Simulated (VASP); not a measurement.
# AlIr in VASP: notebook

Runs on AlIr. Level: PBEsol. Tasks: single point.

All numbers are computed with VASP 6.6.1; they aren't measurements. Logs are shortened: lines on timing, memory, paths and dates and some standing lists are left out, and cuts for length are marked.

### 1 The cell of the first run

The typed cell holds 2 atoms: a = 2.995 Å, b = 2.995 Å, c = 2.995 Å, α = 90.00°, β = 90.00°, γ = 90.00°.

### 2 Single point, PBEsol

INCAR

```
SYSTEM = AlIr
  PREC = Accurate
  ENCUT = 500
  EDIFF = 1E-6
  ISMEAR = -1
  SIGMA = 0.1
  LREAL = .False.
  LASPH = .True.
  NELM = 120
  ALGO = Normal
  ISIF = 2
  LWAVE = .False.
  LCHARG = .True.
  GGA = PS
  LELF = .True.
  LVHAR = .True.
  NBANDS = 13
  GGA_COMPAT = .False.
```

KPOINTS

```
regular mesh
0
Gamma
  4 4 4
  0 0 0
```

POSCAR

```
AlIr
1.0
    2.9945500000      0.0000000000      0.0000000000
    0.0000000000      2.9945500000      0.0000000000
    0.0000000000      0.0000000000      2.9945500000
Al Ir
1 1
Direct
   -0.0004666148     -0.0033860382      0.0000441906
    0.5000654988      0.5004752989      0.4999937970
```

Potentials or basis: VASP PAW PBE potentials, release 64 (Al, Ir).

Run with:

```
$ cat potpaw_PBE.64/Al/POTCAR potpaw_PBE.64/Ir/POTCAR > POTCAR
$ mpirun -np 1 vasp_std > vasp.out
```

OUTCAR:

```text
SYSTEM = AlIr
   PREC = Accurate
   ENCUT = 500
   EDIFF = 1E-6
   ISMEAR = -1
   LREAL = .False.
   LASPH = .True.
   NELM = 120
   ISIF = 2
   GGA = PS

 ion  position               nearest neighbor table
   1  1.000  0.997  0.000-   2 2.59   2 2.59   2 2.59   2 2.59   2 2.60   2 2.60   2 2.60   2 2.60

   2  0.500  0.500  0.500-   1 2.59   1 2.59   1 2.59   1 2.59   1 2.60   1 2.60   1 2.60   1 2.60

  LATTYP: Found a simple cubic cell.
 ALAT       =     2.9945500000

  Lattice vectors:

 A1 = (   2.9945500000,   0.0000000000,   0.0000000000)
 A2 = (   0.0000000000,   2.9945500000,   0.0000000000)
 A3 = (   0.0000000000,   0.0000000000,   2.9945500000)

Analysis of symmetry for initial positions (statically):
=====================================================================
 Subroutine PRICEL returns:
 Original cell was already a primitive cell.

 Routine SETGRP: Setting up the symmetry group for a
 simple cubic supercell.

 Subroutine GETGRP returns: Found  1 space group operations
 (whereof  1 operations were pure point group operations)
 out of a pool of 48 trial point group operations.

The static configuration has the point symmetry C_1 .

Analysis of symmetry for dynamics (positions and initial velocities):
=====================================================================
 Subroutine PRICEL returns:
 Original cell was already a primitive cell.

 Routine SETGRP: Setting up the symmetry group for a
 simple cubic supercell.

 Subroutine GETGRP returns: Found  1 space group operations
 (whereof  1 operations were pure point group operations)
 out of a pool of 48 trial point group operations.

The dynamic configuration has the point symmetry C_1 .

 Subroutine INISYM returns: Found  1 space group operations
 (whereof  1 operations are pure point group operations),
 and found     1 'primitive' translations

----------------------------------------------------------------------------------------

                                     Primitive cell

  volume of cell :      26.8531

  direct lattice vectors                    reciprocal lattice vectors
     2.994550000  0.000000000  0.000000000     0.333939991  0.000000000  0.000000000
     0.000000000  2.994550000  0.000000000     0.000000000  0.333939991  0.000000000
     0.000000000  0.000000000  2.994550000     0.000000000  0.000000000  0.333939991

  length of vectors
     2.994550000  2.994550000  2.994550000     0.333939991  0.333939991  0.333939991

  position of ions in fractional coordinates (direct lattice)
     0.999533385  0.996613962  0.000044191
     0.500065499  0.500475299  0.499993797

  ion indices of the primitive-cell ions
   primitive index   ion index
                 1           1
                 2           2

----------------------------------------------------------------------------------------

 KPOINTS: regular mesh

Automatic generation of k-mesh.
 Grid dimensions read from file:
 generate k-points for:    4    4    4

 Generating k-lattice:

  Cartesian coordinates                     Fractional coordinates (reciprocal lattice)
     0.083484998  0.000000000  0.000000000     0.250000000  0.000000000  0.000000000
     0.000000000  0.083484998  0.000000000     0.000000000  0.250000000  0.000000000
     0.000000000  0.000000000  0.083484998     0.000000000  0.000000000  0.250000000

  Length of vectors
     0.083484998  0.083484998  0.083484998

  Shift w.r.t. Gamma in fractional coordinates (k-lattice)
     0.000000000  0.000000000  0.000000000

 Subroutine IBZKPT returns following result:
 ===========================================

 Found     36 irreducible k-points:

 Following reciprocal coordinates:
            Coordinates               Weight
  0.000000  0.000000  0.000000      1.000000
  0.250000  0.000000  0.000000      2.000000
  0.000000  0.250000  0.000000      2.000000
  0.000000  0.000000  0.250000      2.000000
  0.500000  0.000000  0.000000      1.000000
  0.000000  0.500000  0.000000      1.000000
[... 16 lines left out ...]
  0.250000  0.250000  0.250000      2.000000
 -0.250000  0.250000  0.250000      2.000000
 [... further k-points ...]
   k-points           NKPTS =     36   k-points in BZ     NKDIM =     36   number of bands    NBANDS=     13
   number of dos      NEDOS =    301   number of ions     NIONS =      2
   total plane-waves  NPLWV =  13824
   dimension x,y,z NGX =    24 NGY =   24 NGZ =   24
   dimension x,y,z NGXF=    48 NGYF=   48 NGZF=   48
   ions per type =               1   1
   NGX,Y,Z   is equivalent  to a cutoff of  13.32, 13.32, 13.32 a.u.
   NGXF,Y,Z  is equivalent  to a cutoff of  26.65, 26.65, 26.65 a.u.
 SYSTEM =  AlIr
   PREC   = accura    normal or accurate (medium, high low for compatibility)
   ISTART =      0    job   : 0-new  1-cont  2-samecut
   ICHARG =      2    charge: 1-file 2-atom 10-const
   ISPIN  =      1    spin polarized calculation?
   LNONCOLLINEAR =      F non collinear calculations
   LSORBIT =      F    spin-orbit coupling
   LASPH  =      T    aspherical Exc in radial PAW
   ENCUT  =  500.0 eV  36.75 Ry    6.06 a.u.   5.46  5.46  5.46*2*pi/ulx,y,z
   NELM   =    120;   NELMIN=  2; NELMDL= -5     # of ELM steps
   EDIFF  = 0.1E-05   stopping-criterion for ELM
   LREAL  =      F    real-space projection
   EDIFFG = 0.1E-04   stopping-criterion for IOM
   NSW    =      0    number of steps for IOM
   IBRION =     -1    ionic relax: 0-MD 1-quasi-New 2-CG
   NFREE  =      0    steps in history (QN), initial steepest desc. (CG)
   ISIF   =      2    stress and relaxation
   ISYM   =      2    0-nonsym 1-usesym 2-fastsym
   POTIM  = 0.5000    time-step for ionic-motion
   TEBEG  =    0.0;   TEEND  =   0.0 temperature during run
   PSTRESS=    0.0 pullay stress
   NELECT =      12.0000    total number of electrons
   NUPDOWN=      -1.0000    fix difference up-down
   EMIN   =  10.00;   EMAX   =-10.00  energy-range for DOS
   EFERMI =   0.00;   METHOD = LEGACY
   ISMEAR =    -1;   SIGMA  =   0.10  broadening in eV -4-tet -1-fermi 0-gaus
   EFERMI_NEDOS =   21; number of points for ismear=-14 and -15
   IALGO  =     38    algorithm
   IMIX   =      4    mixing-type and parameters
     AMIX     =   0.40;   BMIX     =  1.00
     AMIX_MAG =   1.60;   BMIX_MAG =  1.00
  volume/ion in A,a.u.               =      13.43        90.61
  Fermi-wavevector in a.u.,A,eV,Ry     =   1.251614  2.365207 21.314031  1.566537
  Thomas-Fermi vector in A             =   2.385553
   LORBIT       =      0    0 simple, 1 ext, 2 COOP (PROOUT), +10 PAW based schemes
   GGA     = PS    functional components
   LHFCALC =     F    Hartree Fock is set to
   AEXX    =    0.0000 exact exchange contribution
   IVDW    =     0    specifies the selected vdW correction
   LEPSILON=     F    determine dielectric tensor
   LRPA    =     F    only Hartree local field effects (RPA)
 non-spin polarized calculation
  energy-cutoff  :      500.00
  volume of cell :       26.85
 maximum number of plane-waves:       691
 NGX is ok and might be reduce to    24
   NGX = 11   NGY = 11   NGZ = 11

 number of electron      12.0000000 magnetization

 Free energy of the ion-electron system (eV)
  ---------------------------------------------------
  ext. energy  EPLUGINS =         0.00000000
  ---------------------------------------------------
  free energy    TOTEN  =       -15.51795766 eV

  energy without entropy =      -15.46343669  energy(sigma->0) =      -15.49069717

 E-fermi :  10.6708     XC(G=0): -12.7283

 val. band max:       10.6021191999   @ k =   0.5000   0.5000   0.5000
 cond. band min:      10.6827096295   @ k =   0.2500   0.5000   0.5000
 fundamental gap:      0.0805904296
 Fermi energy:        10.6708152426

 k-point     1 :       0.0000    0.0000    0.0000
  band No.  band energies     occupation
      1      -1.5500      2.00000
      2       4.8832      2.00000
      3       4.8833      2.00000
      4       8.9666      2.00000
      5       8.9668      2.00000
      6       8.9668      2.00000
      7      15.0189      0.00000
      8      15.0189      0.00000
      9      15.0190      0.00000
     10      20.6338      0.00000
     11      20.6340      0.00000
     12      22.2732      0.00000
     13      29.1376      0.00000

 k-point     2 :       0.2500    0.0000    0.0000
  band No.  band energies     occupation
      1      -0.3443      2.00000
      2       5.0649      2.00000
      3       5.2482      2.00000
      4       7.8422      2.00000
      5       7.8425      2.00000
      6       9.1052      2.00000
      7      11.8269      0.00002
      8      17.0602      0.00000
      9      17.0606      0.00000
     10      18.4096      0.00000
     11      21.6887      0.00000
     12      25.9491      0.00000
     13      25.9494      0.00000

 k-point     3 :       0.0000    0.2500    0.0000
  band No.  band energies     occupation
      1      -0.3444      2.00000
      2       5.0650      2.00000
      3       5.2481      2.00000
      4       7.8425      2.00000
      5       7.8425      2.00000
      6       9.1050      2.00000
      7      11.8271      0.00002
      8      17.0601      0.00000
      9      17.0601      0.00000
     10      18.4099      0.00000
     11      21.6896      0.00000
     12      25.9486      0.00000
     13      25.9487      0.00000
[... 305 lines left out ...]
 k-point    23 :       0.2500    0.2500    0.2500
  band No.  band energies     occupation
      1       1.7375      2.00000
      2       5.6793      2.00000
      3       5.6794      2.00000
      4       6.9440      2.00000
      5       7.3149      2.00000
      6       7.3150      2.00000
      7      14.5968      0.00000
      8      14.5980      0.00000
      9      15.0740      0.00000
     10      20.0173      0.00000
     11      21.6278      0.00000
     12      21.6281      0.00000
     13      26.6018      0.00000

 k-point    24 :      -0.2500    0.2500    0.2500
  band No.  band energies     occupation
      1       1.7375      2.00000
      2       5.6793      2.00000
      3       5.6793      2.00000
      4       6.9440      2.00000
      5       7.3149      2.00000
      6       7.3150      2.00000
      7      14.5965      0.00000
      8      14.5980      0.00000
      9      15.0743      0.00000
     10      20.0172      0.00000
     11      21.6278      0.00000
     12      21.6281      0.00000
     13      26.6020      0.00000

 [... further k-points ...]
[... 5 lines left out ...]
  --------------------------------------------------------------------------------------
  -------------------------------------------------------------------------------------
  Total        0.3121308      0.3101813      0.3121037      0.0006322     -0.0000592     -0.0000072
  in kB       18.6231254     18.5068071     18.6215079      0.0377220     -0.0035347     -0.0004313
  external PRESSURE =      18.5838134 kB  Pullay stress =       0.0000000 kB

 VOLUME and BASIS-vectors are now :
 -----------------------------------------------------------------------------
  energy-cutoff  :      500.00
  volume of cell :       26.85
      direct lattice vectors                 reciprocal lattice vectors
     2.994550000  0.000000000  0.000000000     0.333939991  0.000000000  0.000000000
     0.000000000  2.994550000  0.000000000     0.000000000  0.333939991  0.000000000
     0.000000000  0.000000000  2.994550000     0.000000000  0.000000000  0.333939991

 POSITION                                       TOTAL-FORCE (eV/Angst)
 -----------------------------------------------------------------------------------
      2.99315      2.98441      0.00013         0.011924      0.086472     -0.001130
      1.49747      1.49870      1.49726        -0.011924     -0.086472      0.001130
 -----------------------------------------------------------------------------------
    total drift:                               -0.000025     -0.000176      0.000007

  FREE ENERGIE OF THE ION-ELECTRON SYSTEM (eV)
  ---------------------------------------------------
  free  energy   TOTEN  =       -15.5179576574 eV

  energy  without entropy=      -15.4634366925  energy(sigma->0) =      -15.49069717
```

Wall time 11 s (1 thread of Intel Xeon 8259CL, shared host); peak memory 0.14 GiB.

What came out:

```
Free energy            : -15.5180 eV
Pressure               : 1.9 GPa
Largest force          : 0.087 eV/Å
Band gap on the k mesh : zero (band 6 reaches 11.83 eV, above the bottom of band 7 at 10.49 eV)
```

Forces in eV/Å, atoms in the order of the input:
```
Al   0.012  0.086 -0.001
Ir  -0.012 -0.086  0.001
```

Levels at points of the mesh, in eV from the Fermi level:
```tsv
k point	band 4	band 5	band 6	band 7	band 8	band 9
(0.00, 0.00, 0.00)	-1.70	-1.70	-1.70	4.35	4.35	4.35
(0.50, 0.00, 0.00)	-3.64	-3.64	-1.42	0.32	6.03	9.22
(0.00, 0.50, 0.00)	-3.64	-3.64	-1.42	0.32	6.03	9.21
(0.00, 0.00, 0.50)	-3.64	-3.64	-1.42	0.32	6.03	9.22
(0.50, 0.50, 0.00)	-3.19	-3.18	-3.18	-0.18	2.28	5.24
(0.00, 0.50, 0.50)	-3.19	-3.18	-3.18	-0.18	2.28	5.24
(0.50, 0.00, 0.50)	-3.21	-3.16	-3.16	-0.18	2.28	5.24
(0.50, 0.50, 0.50)	-0.07	-0.07	1.16	2.06	2.06	2.06
```

Caveat: the k points lie up to 0.52 Å⁻¹ apart; the PAW data sets were made with another functional, which shifts forces and pressure a little; spin-orbit coupling is left out, which moves the levels of the heavy elements.

### 3 Single point, PBEsol

INCAR

```
ALGO = Normal
EDIFF = 1E-6
ENCUT = 500
GGA = PS
GGA_COMPAT = False
ISIF = 2
ISMEAR = -1
LASPH = True
LCHARG = False
LREAL = False
LWAVE = False
NBANDS = 13
NELM = 120
PREC = Accurate
SIGMA = 0.1
```

KPOINTS

```
k-points
0
Gamma
  4 4 4
```

POSCAR

```
AlIr
1.0
    2.9945500000      0.0000000000      0.0000000000
    0.0000000000      2.9945500000      0.0000000000
    0.0000000000      0.0000000000      2.9945500000
Al Ir
1 1
Direct
   -0.0006994857     -0.0050758917      0.0000662446
    0.5000981869      0.5007125039      0.4999907012
```

Potentials or basis: VASP PAW PBE potentials, release 64 (Al, Ir).

Run with:

```
$ cat potpaw_PBE.64/Al/POTCAR potpaw_PBE.64/Ir/POTCAR > POTCAR
$ mpirun -np 1 vasp_std > vasp.out
```

Run time: 10 s. Hardware: 1 thread of Intel Xeon 8259CL, shared host; peak memory 0.15 GiB.

The run converged. Its results:

| Quantity | Value |
| --- | --- |
| Free energy | -15.5173 eV |
| Pressure | 1.9 GPa |
| Largest force | 0.131 eV/Å |
| Band gap on the k mesh | zero (band 6 reaches 11.83 eV, above the bottom of band 7 at 10.49 eV) |

Forces in eV/Å, atoms in the order of the input:
```
Al   0.018  0.130 -0.002
Ir  -0.018 -0.130  0.002
```

Levels at points of the mesh, in eV from the Fermi level:
```
           k point  band 2  band 3  band 4  band 5  band 6  band 7  band 8  band 9  band 10  band 11
(0.00, 0.00, 0.00)   -5.79   -5.79   -1.70   -1.70   -1.70    4.35    4.35    4.35     9.96     9.96
(0.50, 0.00, 0.00)   -7.22   -5.00   -3.64   -3.64   -1.42    0.32    6.03    9.22     9.22    11.58
(0.00, 0.50, 0.00)   -7.22   -5.00   -3.64   -3.64   -1.42    0.32    6.03    9.21     9.21    11.64
(0.00, 0.00, 0.50)   -7.22   -5.00   -3.64   -3.64   -1.42    0.32    6.03    9.22     9.22    11.58
(0.50, 0.50, 0.00)   -5.69   -3.19   -3.19   -3.18   -3.18   -0.18    2.28    5.24     9.17    12.81
(0.00, 0.50, 0.50)   -5.69   -3.19   -3.19   -3.18   -3.18   -0.18    2.28    5.24     9.17    12.81
(0.50, 0.00, 0.50)   -5.68   -3.22   -3.22   -3.15   -3.15   -0.18    2.28    5.24     9.18    12.81
(0.50, 0.50, 0.50)   -6.69   -6.69   -0.07   -0.07    1.16    2.06    2.06    2.06     6.55     7.74
```

Caveat: the k points lie up to 0.52 Å⁻¹ apart; the PAW data sets were made with another functional, which shifts forces and pressure a little; spin-orbit coupling is left out, which moves the levels of the heavy elements.

### 4 Single point, PBEsol

INCAR

```
  PREC = Accurate
  ENCUT = 500
  EDIFF = 1E-6
  ISMEAR = -1
  SIGMA = 0.1
  LREAL = False
  LASPH = True
  NELM = 120
  ALGO = Normal
  ISIF = 2
  LWAVE = False
  LCHARG = True
  GGA = PS
  LELF = True
  LVHAR = True
  NBANDS = 13
  GGA_COMPAT = False
```

KPOINTS

```
Automatic mesh
0
Gamma
  4 4 4
```

POSCAR

```
AlIr
1.0
    2.9945500000      0.0000000000      0.0000000000
    0.0000000000      2.9945500000      0.0000000000
    0.0000000000      0.0000000000      2.9945500000
Al Ir
1 1
Direct
   -0.0009318329     -0.0067619489      0.0000882490
    0.5001308016      0.5009491761      0.4999876125
```

Potentials or basis: VASP PAW PBE potentials, release 64 (Al, Ir).

Run with:

```
$ cat potpaw_PBE.64/Al/POTCAR potpaw_PBE.64/Ir/POTCAR > POTCAR
$ mpirun -np 1 vasp_std > vasp.out
```

OUTCAR:

```text
PREC = Accurate
   ENCUT = 500
   EDIFF = 1E-6
   ISMEAR = -1
   LREAL = False
   LASPH = True
   NELM = 120
   ISIF = 2
   GGA = PS

 ion  position               nearest neighbor table
   1  0.999  0.993  0.000-   2 2.58   2 2.58   2 2.58   2 2.58   2 2.60   2 2.61   2 2.61   2 2.61

   2  0.500  0.501  0.500-   1 2.58   1 2.58   1 2.58   1 2.58   1 2.60   1 2.61   1 2.61   1 2.61

  LATTYP: Found a simple cubic cell.
 ALAT       =     2.9945500000

  Lattice vectors:
[... 561 lines left out ...]
      6       7.3149      2.00000
      7      14.5924      0.00000
      8      14.5985      0.00000
      9      15.0782      0.00000
     10      20.0178      0.00000
     11      21.6273      0.00000
     12      21.6288      0.00000
     13      26.6026      0.00000

 [... further k-points ...]
[... 5 lines left out ...]
  --------------------------------------------------------------------------------------
  -------------------------------------------------------------------------------------
  Total        0.3200564      0.3124317      0.3201365      0.0025076     -0.0002362     -0.0000305
  in kB       19.0959966     18.6410774     19.1007789      0.1496139     -0.0140948     -0.0018202
  external PRESSURE =      18.9459509 kB  Pullay stress =       0.0000000 kB

 VOLUME and BASIS-vectors are now :
 -----------------------------------------------------------------------------
  energy-cutoff  :      500.00
  volume of cell :       26.85
      direct lattice vectors                 reciprocal lattice vectors
     2.994550000  0.000000000  0.000000000     0.333939991  0.000000000  0.000000000
     0.000000000  2.994550000  0.000000000     0.000000000  0.333939991  0.000000000
     0.000000000  0.000000000  2.994550000     0.000000000  0.000000000  0.333939991

 POSITION                                       TOTAL-FORCE (eV/Angst)
 -----------------------------------------------------------------------------------
      2.99176      2.97430      0.00026         0.023851      0.172695     -0.002261
      1.49767      1.50012      1.49724        -0.023851     -0.172695      0.002261
 -----------------------------------------------------------------------------------
    total drift:                               -0.000048     -0.000350      0.000010

  FREE ENERGIE OF THE ION-ELECTRON SYSTEM (eV)
  ---------------------------------------------------
  free  energy   TOTEN  =       -15.5164338825 eV

  energy  without entropy=      -15.4619201053  energy(sigma->0) =      -15.48917699
```

Wall time 9.6 s (1 thread of Intel Xeon 8259CL, shared host); peak memory 0.14 GiB.

Results:

```
Free energy            : -15.5164 eV
Pressure               : 1.9 GPa
Largest force          : 0.174 eV/Å
Band gap on the k mesh : zero (band 6 reaches 11.83 eV, above the bottom of band 7 at 10.49 eV)
```

Forces on the atoms (eV/Å):
```
Al   0.024  0.173 -0.002
Ir  -0.024 -0.173  0.002
```

Caveat: the k points lie up to 0.52 Å⁻¹ apart; the PAW data sets were made with another functional, which shifts forces and pressure a little; spin-orbit coupling is left out, which moves the levels of the heavy elements.
